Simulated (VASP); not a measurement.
# ScF3 (P4/mmm) in VASP: notebook

ScF3 is run at these levels: r2SCAN; tasks: single point.

Everything below comes from runs of VASP 6.6.1. Logs are shortened: lines on timing, memory, paths and dates and some standing lists are left out, and cuts for length are marked.

### Step 1. The cell of the first run

It takes space group P4/mmm (No. 123, tetragonal). The conventional cell has a = 3.812 Å, b = 3.812 Å, c = 4.113 Å, α = 90.00°, β = 90.00°, γ = 90.00°. Sc (site symmetry 4/mmm) has 6 F at 1.91 to 2.06 Å within 2.5 Å. F (site symmetry mmm) has 2 Sc at 1.91 Å within 2.5 Å. F (site symmetry 4/mmm) has 2 Sc at 2.06 Å and 8 F at 2.80 Å within 2.9 Å.

### Step 2. Single point, r2SCAN (strain -0.050 along x and y, +0.025 along z)

POSCAR

```
ScF3
1.0
    3.8118275000      0.0000000000      0.0000000000
    0.0000000000      3.8118275000      0.0000000000
    0.0000000000      0.0000000000      4.1127612500
Sc F
1 3
Direct
    0.0000000000      0.0000000000      0.0000000000
    0.5000000000      0.0000000000      0.0000000000
    0.0000000000      0.5000000000      0.0000000000
    0.0000000000      0.0000000000      0.5000000000
```

INCAR.step1

```
SYSTEM = ScF3
  PREC = Accurate
  ENCUT = 520
  ISMEAR = 0
  SIGMA = 0.05
  LREAL = .False.
  LASPH = .True.
  NELM = 60
  NBANDS = 24
  GGA = PE
  ALGO = Normal
  EDIFF = 1E-4
  LWAVE = .True.
  LCHARG = .False.
```

INCAR.step2

```
SYSTEM = ScF3
  PREC = Accurate
  ENCUT = 520
  EDIFF = 1E-6
  ISMEAR = 0
  SIGMA = 0.05
  LREAL = .False.
  LASPH = .True.
  NELM = 60
  ALGO = Normal
  ISIF = 2
  LWAVE = .False.
  LCHARG = .False.
  METAGGA = R2SCAN
  LMIXTAU = .True.
  NBANDS = 24
  ISTART = 1
```

KPOINTS

```
Automatic mesh
0
Gamma
  6 6 6
  0 0 0
```

Potentials or basis: VASP PAW PBE potentials, release 64 (Sc_sv, F).

Command:

```sh
cat potpaw_PBE.64/Sc_sv/POTCAR potpaw_PBE.64/F/POTCAR > POTCAR
cp INCAR.step1 INCAR
mpirun -np 1 vasp_std > vasp.out
cp INCAR.step2 INCAR
mpirun -np 1 vasp_std > vasp.out
```

OUTCAR:

```text
SYSTEM = ScF3
   PREC = Accurate
   ENCUT = 520
   EDIFF = 1E-6
   ISMEAR = 0
   LREAL = .False.
   LASPH = .True.
   NELM = 60
   ISIF = 2
   METAGGA = R2SCAN
   ISTART = 1

 ion  position               nearest neighbor table
   1  0.000  0.000  0.000-   2 1.91   3 1.91   3 1.91   2 1.91   4 2.06   4 2.06
   2  0.500  0.000  0.000-   1 1.91   1 1.91
   3  0.000  0.500  0.000-   1 1.91   1 1.91
   4  0.000  0.000  0.500-   1 2.06   1 2.06

  LATTYP: Found a simple tetragonal cell.
 ALAT       =     3.8118275000
 C/A-ratio  =     1.0789473684

  Lattice vectors:

 A1 = (   3.8118275000,   0.0000000000,   0.0000000000)
 A2 = (   0.0000000000,   3.8118275000,   0.0000000000)
 A3 = (   0.0000000000,   0.0000000000,   4.1127612500)

Analysis of symmetry for initial positions (statically):
=====================================================================
 Subroutine PRICEL returns:
 Original cell was already a primitive cell.

 Routine SETGRP: Setting up the symmetry group for a
 simple tetragonal supercell.

 Subroutine GETGRP returns: Found 16 space group operations
 (whereof 16 operations were pure point group operations)
 out of a pool of 16 trial point group operations.

The static configuration has the point symmetry D_4h.

Analysis of symmetry for dynamics (positions and initial velocities):
=====================================================================
 Subroutine PRICEL returns:
 Original cell was already a primitive cell.

 Routine SETGRP: Setting up the symmetry group for a
 simple tetragonal supercell.

 Subroutine GETGRP returns: Found 16 space group operations
 (whereof 16 operations were pure point group operations)
 out of a pool of 16 trial point group operations.

The dynamic configuration has the point symmetry D_4h.

 Subroutine INISYM returns: Found 16 space group operations
 (whereof 16 operations are pure point group operations),
 and found     1 'primitive' translations

----------------------------------------------------------------------------------------

                                     Primitive cell

  volume of cell :      59.7585

  direct lattice vectors                    reciprocal lattice vectors
     3.811827500  0.000000000  0.000000000     0.262341357  0.000000000  0.000000000
     0.000000000  3.811827500  0.000000000     0.000000000  0.262341357  0.000000000
     0.000000000  0.000000000  4.112761250     0.000000000  0.000000000  0.243145648

  length of vectors
     3.811827500  3.811827500  4.112761250     0.262341357  0.262341357  0.243145648

  position of ions in fractional coordinates (direct lattice)
     0.000000000  0.000000000  0.000000000
     0.500000000  0.000000000  0.000000000
     0.000000000  0.500000000  0.000000000
     0.000000000  0.000000000  0.500000000

  ion indices of the primitive-cell ions
   primitive index   ion index
                 1           1
                 2           2
                 3           3
                 4           4

----------------------------------------------------------------------------------------

 KPOINTS: Automatic mesh

Automatic generation of k-mesh.
 Grid dimensions read from file:
 generate k-points for:    6    6    6

 Generating k-lattice:

  Cartesian coordinates                     Fractional coordinates (reciprocal lattice)
     0.043723560  0.000000000  0.000000000     0.166666667  0.000000000  0.000000000
     0.000000000  0.043723560  0.000000000     0.000000000  0.166666667  0.000000000
     0.000000000  0.000000000  0.040524275     0.000000000  0.000000000  0.166666667

  Length of vectors
     0.043723560  0.043723560  0.040524275

  Shift w.r.t. Gamma in fractional coordinates (k-lattice)
     0.000000000  0.000000000  0.000000000

 Subroutine IBZKPT returns following result:
 ===========================================

 Found     40 irreducible k-points:

 Following reciprocal coordinates:
            Coordinates               Weight
  0.000000  0.000000  0.000000      1.000000
  0.166667  0.000000  0.000000      4.000000
  0.333333  0.000000  0.000000      4.000000
  0.500000  0.000000  0.000000      2.000000
  0.166667  0.166667  0.000000      4.000000
  0.333333  0.166667  0.000000      8.000000
[... 16 lines left out ...]
  0.333333  0.000000  0.333333      8.000000
  0.500000  0.000000  0.333333      4.000000
 [... further k-points ...]
   k-points           NKPTS =     40   k-points in BZ     NKDIM =     40   number of bands    NBANDS=     24
   number of dos      NEDOS =    301   number of ions     NIONS =      4
   total plane-waves  NPLWV =  25088
   dimension x,y,z NGX =    28 NGY =   28 NGZ =   32
   dimension x,y,z NGXF=    56 NGYF=   56 NGZF=   64
   ions per type =               1   3
   NGX,Y,Z   is equivalent  to a cutoff of  12.21, 12.21, 12.94 a.u.
   NGXF,Y,Z  is equivalent  to a cutoff of  24.42, 24.42, 25.87 a.u.
 SYSTEM =  ScF3
   PREC   = accura    normal or accurate (medium, high low for compatibility)
   ISTART =      1    job   : 0-new  1-cont  2-samecut
   ICHARG =      0    charge: 1-file 2-atom 10-const
   ISPIN  =      1    spin polarized calculation?
   LNONCOLLINEAR =      F non collinear calculations
   LSORBIT =      F    spin-orbit coupling
   LASPH  =      T    aspherical Exc in radial PAW
   ENCUT  =  520.0 eV  38.22 Ry    6.18 a.u.   7.09  7.09  7.65*2*pi/ulx,y,z
   NELM   =     60;   NELMIN=  2; NELMDL=  0     # of ELM steps
   EDIFF  = 0.1E-05   stopping-criterion for ELM
   LREAL  =      F    real-space projection
   EDIFFG = 0.1E-04   stopping-criterion for IOM
   NSW    =      0    number of steps for IOM
   IBRION =     -1    ionic relax: 0-MD 1-quasi-New 2-CG
   NFREE  =      0    steps in history (QN), initial steepest desc. (CG)
   ISIF   =      2    stress and relaxation
   ISYM   =      2    0-nonsym 1-usesym 2-fastsym
   POTIM  = 0.5000    time-step for ionic-motion
   TEBEG  =    0.0;   TEEND  =   0.0 temperature during run
   PSTRESS=    0.0 pullay stress
   NELECT =      32.0000    total number of electrons
   NUPDOWN=      -1.0000    fix difference up-down
   EMIN   =  10.00;   EMAX   =-10.00  energy-range for DOS
   EFERMI =   0.00;   METHOD = LEGACY
   ISMEAR =     0;   SIGMA  =   0.05  broadening in eV -4-tet -1-fermi 0-gaus
   EFERMI_NEDOS =   21; number of points for ismear=-14 and -15
   IALGO  =     38    algorithm
   IMIX   =      4    mixing-type and parameters
     AMIX     =   0.40;   BMIX     =  1.00
     AMIX_MAG =   1.60;   BMIX_MAG =  1.00
  volume/ion in A,a.u.               =      14.94       100.82
  Fermi-wavevector in a.u.,A,eV,Ry     =   1.329408  2.512216 24.045911  1.767325
  Thomas-Fermi vector in A             =   2.458572
   LORBIT       =      0    0 simple, 1 ext, 2 COOP (PROOUT), +10 PAW based schemes
   METAGGA = R2SCAN    functional components
   LHFCALC =     F    Hartree Fock is set to
   AEXX    =    0.0000 exact exchange contribution
   IVDW    =     0    specifies the selected vdW correction
   LEPSILON=     F    determine dielectric tensor
   LRPA    =     F    only Hartree local field effects (RPA)
 non-spin polarized calculation
 Gauss-broadening in eV      SIGMA  =   0.05
  energy-cutoff  :      520.00
  volume of cell :       59.76
 maximum number of plane-waves:      1626
   NGX = 15   NGY = 15   NGZ = 15

 number of electron      32.0000005 magnetization

 Free energy of the ion-electron system (eV)
  ---------------------------------------------------
  ext. energy  EPLUGINS =         0.00000000
  ---------------------------------------------------
  free energy    TOTEN  =       -37.16731715 eV

  energy without entropy =      -37.16731715  energy(sigma->0) =      -37.16731715

 E-fermi :  -3.1526     XC(G=0):  -9.0343

 val. band max:       -3.5153353852   @ k =   0.5000   0.5000   0.5000
 cond. band min:       3.7691625904   @ k =   0.0000   0.0000   0.0000
 fundamental gap:      7.2844979756
 Fermi energy:        -3.1525571230

 k-point     1 :       0.0000    0.0000    0.0000
  band No.  band energies     occupation
      1     -50.6976      2.00000
      2     -28.5693      2.00000
      3     -28.5693      2.00000
      4     -28.3363      2.00000
      5     -25.4148      2.00000
      6     -25.2473      2.00000
[... 16 lines left out ...]
     23      13.5394      0.00000
     24      14.0284      0.00000

 k-point     2 :       0.1667    0.0000    0.0000
  band No.  band energies     occupation
      1     -50.6945      2.00000
      2     -28.9058      2.00000
      3     -28.5669      2.00000
      4     -28.3339      2.00000
      5     -25.3386      2.00000
      6     -24.8092      2.00000
[... 16 lines left out ...]
     23      12.5991      0.00000
     24      13.9413      0.00000

 k-point     3 :       0.3333    0.0000    0.0000
  band No.  band energies     occupation
      1     -50.6883      2.00000
      2     -29.4091      2.00000
      3     -28.5623      2.00000
      4     -28.3291      2.00000
      5     -25.3257      2.00000
      6     -24.1150      2.00000
[... 16 lines left out ...]
     23      10.7333      0.00000
     24      14.6058      0.00000

 k-point     4 :       0.5000    0.0000    0.0000
  band No.  band energies     occupation
      1     -50.6852      2.00000
      2     -29.6135      2.00000
      3     -28.5600      2.00000
      4     -28.3267      2.00000
      5     -25.3223      2.00000
      6     -24.1048      2.00000
[... 16 lines left out ...]
     23       9.7954      0.00000
     24      14.9473      0.00000

 k-point     5 :       0.1667    0.1667    0.0000
  band No.  band energies     occupation
      1     -50.6914      2.00000
      2     -28.9076      2.00000
      3     -28.8988      2.00000
      4     -28.3315      2.00000
      5     -24.8793      2.00000
      6     -24.7549      2.00000
[... 16 lines left out ...]
     23      12.6237      0.00000
     24      13.1613      0.00000

 k-point     6 :       0.3333    0.1667    0.0000
  band No.  band energies     occupation
      1     -50.6852      2.00000
      2     -29.4062      2.00000
      3     -28.8980      2.00000
      4     -28.3267      2.00000
      5     -24.8149      2.00000
      6     -24.1107      2.00000
[... 16 lines left out ...]
     23      10.9572      0.00000
     24      13.5879      0.00000
[... 379 lines left out ...]
 k-point    21 :       0.0000    0.0000    0.3333
  band No.  band energies     occupation
      1     -50.6949      2.00000
      2     -28.6528      2.00000
      3     -28.5670      2.00000
      4     -28.5670      2.00000
      5     -25.4032      2.00000
      6     -25.2448      2.00000
[... 16 lines left out ...]
     23       9.9486      0.00000
     24      14.9199      0.00000

 k-point    22 :       0.1667    0.0000    0.3333
  band No.  band energies     occupation
      1     -50.6918      2.00000
      2     -28.9031      2.00000
      3     -28.6500      2.00000
      4     -28.5646      2.00000
      5     -25.3304      2.00000
      6     -24.8026      2.00000
[... 16 lines left out ...]
     23      10.2095      0.00000
     24      13.4649      0.00000

 k-point    23 :       0.3333    0.0000    0.3333
  band No.  band energies     occupation
      1     -50.6856      2.00000
      2     -29.4060      2.00000
      3     -28.6445      2.00000
      4     -28.5600      2.00000
      5     -25.3184      2.00000
      6     -23.9284      2.00000
[... 16 lines left out ...]
     23      10.8588      0.00000
     24      11.5345      0.00000

 k-point    24 :       0.5000    0.0000    0.3333
  band No.  band energies     occupation
      1     -50.6825      2.00000
      2     -29.6103      2.00000
      3     -28.6417      2.00000
      4     -28.5577      2.00000
      5     -25.3151      2.00000
      6     -23.5309      2.00000
[... 16 lines left out ...]
     23      10.3034      0.00000
     24      11.4814      0.00000

 [... further k-points ...]

------------------------ aborting loop because EDIFF is reached ----------------------------------------

  FORCE on cell =-STRESS in cart. coord.  units (eV):
  Direction    XX          YY          ZZ          XY          YZ          ZX
  --------------------------------------------------------------------------------------
  -------------------------------------------------------------------------------------
  Total        8.0662579      8.0662579     -0.8975084      0.0000000      0.0000000      0.0000000
  in kB      216.2632430    216.2632430    -24.0629647      0.0000000      0.0000000      0.0000000
  external PRESSURE =     136.1545071 kB  Pullay stress =       0.0000000 kB

 VOLUME and BASIS-vectors are now :
 -----------------------------------------------------------------------------
  energy-cutoff  :      520.00
  volume of cell :       59.76
      direct lattice vectors                 reciprocal lattice vectors
     3.811827500  0.000000000  0.000000000     0.262341357  0.000000000  0.000000000
     0.000000000  3.811827500  0.000000000     0.000000000  0.262341357  0.000000000
     0.000000000  0.000000000  4.112761250     0.000000000  0.000000000  0.243145648

 POSITION                                       TOTAL-FORCE (eV/Angst)
 -----------------------------------------------------------------------------------
      0.00000      0.00000      0.00000         0.000000      0.000000      0.000000
      1.90591      0.00000      0.00000         0.000000      0.000000      0.000000
      0.00000      1.90591      0.00000         0.000000      0.000000      0.000000
      0.00000      0.00000      2.05638         0.000000      0.000000      0.000000
 -----------------------------------------------------------------------------------
    total drift:                               -0.000000      0.000000     -0.000000

  FREE ENERGIE OF THE ION-ELECTRON SYSTEM (eV)
  ---------------------------------------------------
  free  energy   TOTEN  =       -37.1673171482 eV

  energy  without entropy=      -37.1673171482  energy(sigma->0) =      -37.16731715
```

Run time: 4.3 min. Hardware: 1 thread of Intel Xeon 8259CL, shared host; peak memory 0.2 GiB.

What came out:

```yaml
Free_energy: -37.1673 eV
Pressure: 13.6 GPa
Band_gap_on_the_k_mesh: 7.28 eV (least direct gap 7.57 eV)
```

Stress tensor (GPa, compression positive):
```
21.63  0.00  0.00
 0.00 21.63  0.00
 0.00  0.00 -2.41
```

Levels at points of the mesh, in eV from the valence-band top:
```
           k point  band 14  band 15  band 16  band 17  band 18  band 19
(0.00, 0.00, 0.00)    -0.58    -0.28    -0.28     7.28     7.31     7.31
(0.50, 0.00, 0.00)    -0.68    -0.59    -0.27     7.37     8.47     8.50
(0.50, 0.50, 0.00)    -0.62    -0.62    -0.47     8.56     8.56     9.35
(0.00, 0.00, 0.50)    -1.03    -0.68    -0.68     7.31     8.06     8.06
(0.50, 0.00, 0.50)    -1.50    -0.65    -0.01     8.11     8.50     9.02
(0.50, 0.50, 0.50)    -0.47     0.00     0.00     9.10     9.10     9.40
```

Caveat: the cell differs from its parent crystal (strain -0.050 along x and y, +0.025 along z); the stress differs along the axes, from -2 to 22 GPa; the PAW data sets were made with another functional, which shifts forces and pressure a little. A k mesh can miss the band edges.

(Part 1 of 2 ends here.)
